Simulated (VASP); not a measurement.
# TaRe (Cmmm) in VASP: single point with PBEsol

Aim: the single point of TaRe with PBEsol.

Everything below comes from runs of VASP 6.6.1. Logs are shortened: lines on timing, memory, paths and dates and some standing lists are left out, and cuts for length are marked.

## Step 1: The cell of the first run

The structure is orthorhombic, space group Cmmm (No. 65). The conventional cell has a = 3.193 Å, b = 4.579 Å, c = 4.444 Å, α = 90.00°, β = 90.00°, γ = 90.00°. Ta (site symmetry mmm) has 8 Re at 2.74 to 3.19 Å and 6 Ta at 2.79 to 3.19 Å within 3.6 Å. Within 3.6 Å of Re (site symmetry mmm) lie 8 Ta at 2.74 to 3.19 Å and 6 Re at 2.79 to 3.19 Å.

## Step 2: Single point, PBEsol

The input, INCAR:

```
PREC = Accurate ; ENCUT = 560
EDIFF = 1E-6 ; ISMEAR = 0
SIGMA = 0.1 ; LREAL = False
LASPH = True ; NELM = 120
ALGO = Normal ; ISIF = 2
LWAVE = False ; LCHARG = True
GGA = PS ; LELF = True
LVHAR = True ; NBANDS = 21
GGA_COMPAT = False
```

The input, KPOINTS:

```
regular mesh
0
Gamma
  6 6 4
```

The input, POSCAR:

```
TaRe
1.0
    1.5963327900     -2.2893158474      0.0000000000
    1.5963327900      2.2893158474      0.0000000000
    0.0000000000      0.0000000000      4.4440933868
Ta Re
1 1
Direct
    0.5000000000      0.5000000000      0.5000000000
    0.0000000000      0.0000000000      0.0000000000
```

Potentials or basis: VASP PAW PBE potentials, release 64 (Ta_sv_GW, Re_sv_GW).

On the command line:

```
$ cat potpaw_PBE.64/Ta_sv_GW/POTCAR potpaw_PBE.64/Re_sv_GW/POTCAR > POTCAR
$ mpirun -np 1 vasp_std > vasp.out
```

OUTCAR:

```text
PREC = Accurate
   ENCUT = 560
   EDIFF = 1E-6
   ISMEAR = 0
   LREAL = False
   LASPH = True
   NELM = 120
   ISIF = 2
   GGA = PS

 ion  position               nearest neighbor table
   1  0.500  0.500  0.500-   2 2.74   2 2.74   2 2.74   2 2.74   2 3.19   2 3.19   2 3.19   2 3.19

   2  0.000  0.000  0.000-   1 2.74   1 2.74   1 2.74   1 2.74   1 3.19   1 3.19   1 3.19   1 3.19

  LATTYP: Found a base centered orthorhombic cell.
 ALAT       =     3.1926655800
 B/A-ratio  =     1.4341093923
 C/A-ratio  =     1.3919695864

  Lattice vectors:

 A1 = (   1.5963327900,  -2.2893158474,   0.0000000000)
 A2 = (   1.5963327900,   2.2893158474,   0.0000000000)
 A3 = (   0.0000000000,   0.0000000000,   4.4440933868)

Analysis of symmetry for initial positions (statically):
=====================================================================
 Subroutine PRICEL returns:
 Original cell was already a primitive cell.

 Routine SETGRP: Setting up the symmetry group for a
 base centered orthorhombic supercell.

 Subroutine GETGRP returns: Found  8 space group operations
 (whereof  8 operations were pure point group operations)
 out of a pool of  8 trial point group operations.

The static configuration has the point symmetry D_2h.

Analysis of symmetry for dynamics (positions and initial velocities):
=====================================================================
 Subroutine PRICEL returns:
 Original cell was already a primitive cell.

 Routine SETGRP: Setting up the symmetry group for a
 base centered orthorhombic supercell.

 Subroutine GETGRP returns: Found  8 space group operations
 (whereof  8 operations were pure point group operations)
 out of a pool of  8 trial point group operations.

The dynamic configuration has the point symmetry D_2h.

 Subroutine INISYM returns: Found  8 space group operations
 (whereof  8 operations are pure point group operations),
 and found     1 'primitive' translations

----------------------------------------------------------------------------------------

                                     Primitive cell

  volume of cell :      32.4820
[... 73 lines left out ...]
   total plane-waves  NPLWV =  20736
   dimension x,y,z NGX =    24 NGY =   24 NGZ =   36
   dimension x,y,z NGXF=    48 NGYF=   48 NGZF=   72
   ions per type =               1   1
   NGX,Y,Z   is equivalent  to a cutoff of  14.30, 14.30, 13.47 a.u.
   NGXF,Y,Z  is equivalent  to a cutoff of  28.59, 28.59, 26.93 a.u.
 SYSTEM =  unknown system
   PREC   = accura    normal or accurate (medium, high low for compatibility)
   ISTART =      0    job   : 0-new  1-cont  2-samecut
   ICHARG =      2    charge: 1-file 2-atom 10-const
   ISPIN  =      1    spin polarized calculation?
   LNONCOLLINEAR =      F non collinear calculations
   LSORBIT =      F    spin-orbit coupling
   LASPH  =      T    aspherical Exc in radial PAW
   ENCUT  =  560.0 eV  41.16 Ry    6.42 a.u.   5.39  5.39  8.57*2*pi/ulx,y,z
   NELM   =    120;   NELMIN=  2; NELMDL= -5     # of ELM steps
   EDIFF  = 0.1E-05   stopping-criterion for ELM
   LREAL  =      F    real-space projection
[... 7 lines left out ...]
   TEBEG  =    0.0;   TEEND  =   0.0 temperature during run
   PSTRESS=    0.0 pullay stress
   NELECT =      28.0000    total number of electrons
   NUPDOWN=      -1.0000    fix difference up-down
   EMIN   =  10.00;   EMAX   =-10.00  energy-range for DOS
   EFERMI =   0.00;   METHOD = LEGACY
   ISMEAR =     0;   SIGMA  =   0.10  broadening in eV -4-tet -1-fermi 0-gaus
   EFERMI_NEDOS =   21; number of points for ismear=-14 and -15
   IALGO  =     38    algorithm
   IMIX   =      4    mixing-type and parameters
     AMIX     =   0.40;   BMIX     =  1.00
     AMIX_MAG =   1.60;   BMIX_MAG =  1.00
  volume/ion in A,a.u.               =      16.24       109.60
  Fermi-wavevector in a.u.,A,eV,Ry     =   1.558045  2.944279 33.028211  2.427505
  Thomas-Fermi vector in A             =   2.661607
   LORBIT       =      0    0 simple, 1 ext, 2 COOP (PROOUT), +10 PAW based schemes
   GGA     = PS    functional components
   LHFCALC =     F    Hartree Fock is set to
   AEXX    =    0.0000 exact exchange contribution
   IVDW    =     0    specifies the selected vdW correction
   LEPSILON=     F    determine dielectric tensor
   LRPA    =     F    only Hartree local field effects (RPA)
 non-spin polarized calculation
 Gauss-broadening in eV      SIGMA  =   0.10
  energy-cutoff  :      560.00
  volume of cell :       32.48
 maximum number of plane-waves:       994
 NGX is ok and might be reduce to    24
   NGX = 11   NGY = 11   NGZ = 17

 number of electron      28.0000002 magnetization

 Free energy of the ion-electron system (eV)
  ---------------------------------------------------
  ext. energy  EPLUGINS =         0.00000000
  ---------------------------------------------------
  free energy    TOTEN  =       -30.48942044 eV

  energy without entropy =      -30.48080320  energy(sigma->0) =      -30.48511182

 E-fermi :  12.1981     XC(G=0): -13.7613

 val. band max:       12.1899905795   @ k =  -0.3333   0.3333   0.5000
 cond. band min:      12.2266316390   @ k =   0.1667   0.0000   0.5000
 fundamental gap:      0.0366410595
 Fermi energy:        12.1980894299

 k-point     1 :       0.0000    0.0000    0.0000
  band No.  band energies     occupation
      1     -68.2727      2.00000
      2     -55.5543      2.00000
      3     -30.0498      2.00000
      4     -29.8342      2.00000
      5     -29.6814      2.00000
      6     -22.0892      2.00000
[... 565 lines left out ...]
     20      20.2439      0.00000
     21      21.7841      0.00000

 [... further k-points ...]

------------------------ aborting loop because EDIFF is reached ----------------------------------------

  FORCE on cell =-STRESS in cart. coord.  units (eV):
  Direction    XX          YY          ZZ          XY          YZ          ZX
  --------------------------------------------------------------------------------------
  -------------------------------------------------------------------------------------
  Total       -2.0581908     -1.0675139     -1.1781713      0.0000000      0.0000000      0.0000000
  in kB     -101.5205320    -52.6552638    -58.1134564      0.0000000      0.0000000      0.0000000
  external PRESSURE =     -70.7630841 kB  Pullay stress =       0.0000000 kB

 VOLUME and BASIS-vectors are now :
 -----------------------------------------------------------------------------
  energy-cutoff  :      560.00
  volume of cell :       32.48
      direct lattice vectors                 reciprocal lattice vectors
     1.596332790 -2.289315847  0.000000000     0.313217897 -0.218405862  0.000000000
     1.596332790  2.289315847  0.000000000     0.313217897  0.218405862  0.000000000
     0.000000000  0.000000000  4.444093387     0.000000000  0.000000000  0.225017774

 POSITION                                       TOTAL-FORCE (eV/Angst)
 -----------------------------------------------------------------------------------
      1.59633      0.00000      2.22205         0.000000      0.000000      0.000000
      0.00000      0.00000      0.00000        -0.000000      0.000000      0.000000
 -----------------------------------------------------------------------------------
    total drift:                                0.000000      0.000000     -0.000000

  FREE ENERGIE OF THE ION-ELECTRON SYSTEM (eV)
  ---------------------------------------------------
  free  energy   TOTEN  =       -30.4894204414 eV

  energy  without entropy=      -30.4808032030  energy(sigma->0) =      -30.48511182
```

stdout:

```text
POSCAR found type information on POSCAR TaRe
 POSCAR found :  2 types and       2 ions
 scaLAPACK will be used
 -----------------------------------------------------------------------------
|                                                                             |
|                                                                             |
|     You enforced a specific xc type in the INCAR file but a different       |
|     I HOPE YOU KNOW WHAT YOU ARE DOING!                                     |
|                                                                             |
 -----------------------------------------------------------------------------

 LDA part: xc-table for (Slater+PW92), standard interpolation
 POSCAR, INCAR and KPOINTS ok, starting setup
 FFT: planning ... GRIDC
 FFT: planning ... GRID_SOFT
 FFT: planning ... GRID
 WAVECAR not read
 entering main loop
```

Run time: 26 s. Hardware: 1 thread of Intel Xeon Platinum 8488C (Sapphire Rapids), shared host; peak memory 0.18 GiB.

What came out:

```
Free energy            : -30.4894 eV
Pressure               : -7.1 GPa
Band gap on the k mesh : zero (bands 14 and 15 overlap by 2.96 eV)
```

Stress tensor (GPa, compression positive):
```
-10.15   0.00   0.00
  0.00  -5.27   0.00
  0.00   0.00  -5.81
```

Caveat: the k points lie up to 0.40 Å⁻¹ apart, too coarse for converged energies and pressures of a metal; the PAW data sets were made with another functional, which shifts forces and pressure a little; spin-orbit coupling is left out, which moves the levels of the heavy elements.

The gap in the log of VASP goes by the Fermi energy; the results here count the filled bands.